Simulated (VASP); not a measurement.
# AsP (R3m) in VASP: a series of runs

Runs on AsP. Level: PBE. Tasks: single point.

Everything below comes from runs of VASP 6.6.1. Logs are shortened: lines on timing, memory, paths and dates and some standing lists are left out, and cuts for length are marked.

## Step 1: The cell of the first run

The structure is trigonal, space group R3m (No. 160). The conventional cell has a = 3.685 Å, b = 3.685 Å, c = 9.979 Å, α = 90.00°, β = 90.00°, γ = 120.00°. Around P (site symmetry 3m) lie 3 As at 2.45 Å. As (site symmetry 3m) is surrounded by 3 P at 2.45 Å.

The cell comes from a database or a generator and needn't be the stable form of this composition.

## Step 2: Single point, PBE (the database's cell and atoms)

Contents of INCAR:

```
PREC     = Accurate       # precision mode
ENCUT    = 520            # plane-wave cutoff, eV
EDIFF    = 1E-6           # SCF threshold, eV
ISMEAR   = 0              # smearing method
SIGMA    = 0.1            # smearing width, eV
LREAL    = False          # projectors in reciprocal space
LASPH    = True           # aspherical terms in the spheres
NELM     = 100            # most SCF steps
ALGO     = Fast           # electronic algorithm
ISIF     = 2              # what is computed and relaxed
LWAVE    = False          # write WAVECAR
LCHARG   = False          # write CHGCAR
GGA      = PE             # functional
NBANDS   = 12             # bands
```

Contents of KPOINTS:

```
regular mesh
0
Gamma
  15 15 15
```

Contents of POSCAR:

```
AsP
1.0
    1.8426322155      1.0638442056      3.3262746275
   -1.8426322155      1.0638442056      3.3262746275
    0.0000000000     -2.1276884113      3.3262746275
P As
1 1
Direct
    0.7725230000      0.7725230000      0.7725230000
    0.2274770000      0.2274770000      0.2274770000
```

Potentials or basis: VASP PAW PBE potentials, release 64 (P, As).

Command:

```console
> cat potpaw_PBE.64/P/POTCAR potpaw_PBE.64/As/POTCAR > POTCAR
> mpirun -np 1 vasp_std > vasp.out
```

OUTCAR:

```text
PREC = Accurate
   ENCUT = 520
   EDIFF = 1E-6
   ISMEAR = 0
   LREAL = False
   LASPH = True
   NELM = 100
   ISIF = 2
   GGA = PE

 ion  position               nearest neighbor table
   1  0.773  0.773  0.773-   2 2.45   2 2.45   2 2.45
   2  0.227  0.227  0.227-   1 2.45   1 2.45   1 2.45

  LATTYP: Found a trigonal (rhomboedric) cell.
 ALAT       =     3.9485644066
 COS(alpha) =     0.5644591818

  Lattice vectors:

 A1 = (   1.8426322155,   1.0638442056,   3.3262746275)
 A2 = (  -1.8426322155,   1.0638442056,   3.3262746275)
 A3 = (   0.0000000000,  -2.1276884113,   3.3262746275)

Analysis of symmetry for initial positions (statically):
=====================================================================
 Subroutine PRICEL returns:
 Original cell was already a primitive cell.

 Routine SETGRP: Setting up the symmetry group for a
 trigonal (rhombohedral) supercell.

 Subroutine GETGRP returns: Found  6 space group operations
 (whereof  6 operations were pure point group operations)
 out of a pool of 12 trial point group operations.

The static configuration has the point symmetry C_3v.

Analysis of symmetry for dynamics (positions and initial velocities):
=====================================================================
 Subroutine PRICEL returns:
 Original cell was already a primitive cell.

 Routine SETGRP: Setting up the symmetry group for a
 trigonal (rhombohedral) supercell.

 Subroutine GETGRP returns: Found  6 space group operations
 (whereof  6 operations were pure point group operations)
 out of a pool of 12 trial point group operations.

The dynamic configuration has the point symmetry C_3v.

 Subroutine INISYM returns: Found  6 space group operations
 (whereof  6 operations are pure point group operations),
 and found     1 'primitive' translations

----------------------------------------------------------------------------------------

                                     Primitive cell

  volume of cell :      39.1225

  direct lattice vectors                    reciprocal lattice vectors
     1.842632215  1.063844206  3.326274628     0.271350949  0.156664543  0.100212211
    -1.842632215  1.063844206  3.326274628    -0.271350949  0.156664543  0.100212211
     0.000000000 -2.127688411  3.326274628     0.000000000 -0.313329087  0.100212211

  length of vectors
     3.948564407  3.948564407  3.948564407     0.328964441  0.328964441  0.328964441

  position of ions in fractional coordinates (direct lattice)
     0.772523000  0.772523000  0.772523000
     0.227477000  0.227477000  0.227477000

  ion indices of the primitive-cell ions
   primitive index   ion index
                 1           1
                 2           2

----------------------------------------------------------------------------------------

 KPOINTS: regular mesh

Automatic generation of k-mesh.
 Grid dimensions read from file:
 generate k-points for:   15   15   15

 Generating k-lattice:

  Cartesian coordinates                     Fractional coordinates (reciprocal lattice)
     0.018090063  0.010444303  0.006680814     0.066666667 -0.000000000  0.000000000
    -0.018090063  0.010444303  0.006680814    -0.000000000  0.066666667  0.000000000
     0.000000000 -0.020888606  0.006680814     0.000000000  0.000000000  0.066666667

  Length of vectors
     0.021930963  0.021930963  0.021930963

  Shift w.r.t. Gamma in fractional coordinates (k-lattice)
     0.000000000  0.000000000  0.000000000

 Subroutine IBZKPT returns following result:
 ===========================================

 Found    344 irreducible k-points:

 Following reciprocal coordinates:
            Coordinates               Weight
  0.000000  0.000000  0.000000      1.000000
  0.066667 -0.000000 -0.000000      6.000000
  0.133333  0.000000  0.000000      6.000000
  0.200000  0.000000  0.000000      6.000000
  0.266667  0.000000  0.000000      6.000000
  0.333333 -0.000000 -0.000000      6.000000
[... 16 lines left out ...]
  0.133333  0.133333  0.000000      6.000000
  0.200000  0.133333  0.000000     12.000000
 [... further k-points ...]
   k-points           NKPTS =    344   k-points in BZ     NKDIM =    344   number of bands    NBANDS=     12
   number of dos      NEDOS =    301   number of ions     NIONS =      2
   total plane-waves  NPLWV =  27000
   dimension x,y,z NGX =    30 NGY =   30 NGZ =   30
   dimension x,y,z NGXF=    60 NGYF=   60 NGZF=   60
   ions per type =               1   1
   NGX,Y,Z   is equivalent  to a cutoff of  12.63, 12.63, 12.63 a.u.
   NGXF,Y,Z  is equivalent  to a cutoff of  25.26, 25.26, 25.26 a.u.
 SYSTEM =  unknown system
   PREC   = accura    normal or accurate (medium, high low for compatibility)
   ISTART =      0    job   : 0-new  1-cont  2-samecut
   ICHARG =      2    charge: 1-file 2-atom 10-const
   ISPIN  =      1    spin polarized calculation?
   LNONCOLLINEAR =      F non collinear calculations
   LSORBIT =      F    spin-orbit coupling
   LASPH  =      T    aspherical Exc in radial PAW
   ENCUT  =  520.0 eV  38.22 Ry    6.18 a.u.   7.34  7.34  7.34*2*pi/ulx,y,z
   NELM   =    100;   NELMIN=  2; NELMDL= -5     # of ELM steps
   EDIFF  = 0.1E-05   stopping-criterion for ELM
   LREAL  =      F    real-space projection
   EDIFFG = 0.1E-04   stopping-criterion for IOM
   NSW    =      0    number of steps for IOM
   IBRION =     -1    ionic relax: 0-MD 1-quasi-New 2-CG
   NFREE  =      0    steps in history (QN), initial steepest desc. (CG)
   ISIF   =      2    stress and relaxation
   ISYM   =      2    0-nonsym 1-usesym 2-fastsym
   POTIM  = 0.5000    time-step for ionic-motion
   TEBEG  =    0.0;   TEEND  =   0.0 temperature during run
   PSTRESS=    0.0 pullay stress
   NELECT =      10.0000    total number of electrons
   NUPDOWN=      -1.0000    fix difference up-down
   EMIN   =  10.00;   EMAX   =-10.00  energy-range for DOS
   EFERMI =   0.00;   METHOD = LEGACY
   ISMEAR =     0;   SIGMA  =   0.10  broadening in eV -4-tet -1-fermi 0-gaus
   EFERMI_NEDOS =   21; number of points for ismear=-14 and -15
   IALGO  =     68    algorithm
   IMIX   =      4    mixing-type and parameters
     AMIX     =   0.40;   BMIX     =  1.00
     AMIX_MAG =   1.60;   BMIX_MAG =  1.00
  volume/ion in A,a.u.               =      19.56       132.01
  Fermi-wavevector in a.u.,A,eV,Ry     =   1.038962  1.963353 14.686688  1.079441
  Thomas-Fermi vector in A             =   2.173470
   LORBIT       =      0    0 simple, 1 ext, 2 COOP (PROOUT), +10 PAW based schemes
   GGA     = PE    functional components
   LHFCALC =     F    Hartree Fock is set to
   AEXX    =    0.0000 exact exchange contribution
   IVDW    =     0    specifies the selected vdW correction
   LEPSILON=     F    determine dielectric tensor
   LRPA    =     F    only Hartree local field effects (RPA)
 non-spin polarized calculation
 RMM-DIIS sequential band-by-band and
 Gauss-broadening in eV      SIGMA  =   0.10
  energy-cutoff  :      520.00
  volume of cell :       39.12
 maximum number of plane-waves:      1075
 NGX is ok and might be reduce to    30
   NGX = 15   NGY = 15   NGZ = 15

 number of electron      10.0000000 magnetization

 number of electron       9.9999999 magnetization

 Free energy of the ion-electron system (eV)
  ---------------------------------------------------
  ext. energy  EPLUGINS =         0.00000000
  ---------------------------------------------------
  free energy    TOTEN  =        -9.91100789 eV

  energy without entropy =       -9.91048780  energy(sigma->0) =       -9.91074784

 E-fermi :   6.5112     XC(G=0): -10.1627

 val. band max:        6.4707341391   @ k =   0.3333   0.1333   0.1333
 cond. band min:       6.5163854214   @ k =   0.4000   0.2667   0.2667
 fundamental gap:      0.0456512824
 Fermi energy:         6.5112412952

 k-point     1 :       0.0000    0.0000    0.0000
  band No.  band energies     occupation
      1      -8.7604      2.00000
      2       1.5447      2.00000
      3       3.9580      2.00000
      4       4.1234      2.00000
      5       4.1234      2.00000
      6       8.0924      0.00000
      7       9.3287      0.00000
      8       9.3287      0.00000
      9      12.7764      0.00000
     10      12.7764      0.00000
     11      13.5977      0.00000
     12      14.5042      0.00000

 k-point     2 :       0.0667   -0.0000   -0.0000
  band No.  band energies     occupation
      1      -8.6980      2.00000
      2       1.2200      2.00000
      3       3.9588      2.00000
      4       4.0817      2.00000
      5       4.2218      2.00000
      6       8.2091      0.00000
      7       9.2401      0.00000
      8       9.2768      0.00000
      9      12.4121      0.00000
     10      12.6184      0.00000
     11      13.1006      0.00000
     12      15.0010      0.00000

 k-point     3 :       0.1333    0.0000    0.0000
  band No.  band energies     occupation
      1      -8.5114      2.00000
      2       0.4351      2.00000
      3       3.8557      2.00000
      4       3.9710      2.00000
      5       4.5240      2.00000
      6       8.3042      0.00000
      7       9.0672      0.00000
      8       9.0738      0.00000
      9      11.8348      0.00000
     10      12.5914      0.00000
     11      12.7767      0.00000
     12      16.0741      0.00000
[... 286 lines left out ...]
 k-point    23 :       0.1333    0.1333    0.0000
  band No.  band energies     occupation
      1      -8.4523      2.00000
      2       0.3460      2.00000
      3       3.2660      2.00000
      4       3.6147      2.00000
      5       5.3908      2.00000
      6       7.8403      0.00000
      7       8.5900      0.00000
      8       9.8409      0.00000
      9      11.9180      0.00000
     10      13.2150      0.00000
     11      13.3391      0.00000
     12      15.1221      0.00000

 k-point    24 :       0.2000    0.1333    0.0000
  band No.  band energies     occupation
      1      -8.2388      2.00000
      2      -0.2153      2.00000
      3       2.9729      2.00000
      4       3.4094      2.00000
      5       5.5139      2.00000
      6       7.6425      0.00000
      7       8.7115      0.00000
      8       9.9090      0.00000
      9      11.6769      0.00000
     10      13.1468      0.00000
     11      14.0493      0.00000
     12      15.6087      0.00000

 [... further k-points ...]

------------------------ aborting loop because EDIFF is reached ----------------------------------------

  FORCE on cell =-STRESS in cart. coord.  units (eV):
  Direction    XX          YY          ZZ          XY          YZ          ZX
  --------------------------------------------------------------------------------------
  -------------------------------------------------------------------------------------
  Total       -0.1385522     -0.1385522      0.1087380      0.0000000     -0.0000000      0.0000000
  in kB       -5.6741128     -5.6741128      4.4531341      0.0000000     -0.0000000      0.0000000
  external PRESSURE =      -2.2983638 kB  Pullay stress =       0.0000000 kB

 VOLUME and BASIS-vectors are now :
 -----------------------------------------------------------------------------
  energy-cutoff  :      520.00
  volume of cell :       39.12
      direct lattice vectors                 reciprocal lattice vectors
     1.842632215  1.063844206  3.326274628     0.271350949  0.156664543  0.100212211
    -1.842632215  1.063844206  3.326274628    -0.271350949  0.156664543  0.100212211
     0.000000000 -2.127688411  3.326274628     0.000000000 -0.313329087  0.100212211

 POSITION                                       TOTAL-FORCE (eV/Angst)
 -----------------------------------------------------------------------------------
      0.00000     -0.00000      7.70887         0.000000      0.000000     -0.005324
      0.00000     -0.00000      2.26995         0.000000     -0.000000      0.005324
 -----------------------------------------------------------------------------------
    total drift:                                0.000000     -0.000000     -0.000121

  FREE ENERGIE OF THE ION-ELECTRON SYSTEM (eV)
  ---------------------------------------------------
  free  energy   TOTEN  =        -9.9110078884 eV

  energy  without entropy=       -9.9104878003  energy(sigma->0) =       -9.91074784
```

Run time: 2.2 min. Hardware: 1 thread of Intel Xeon Platinum 8259CL at 2.50GHz (Skylake/Cascade Lake), shared host; peak memory 0.29 GiB.

What came out:

- Free energy: -9.9110 eV
- Pressure: -0.2 GPa
- Largest force: 0.005 eV/Å
- Band gap on the k mesh: none (metal or under the smearing width)

Forces in eV/Å, atoms in the order of the input:
```
P    0.000  0.000 -0.005
As   0.000  0.000  0.005
```

(Continued in part 2 of 2.)
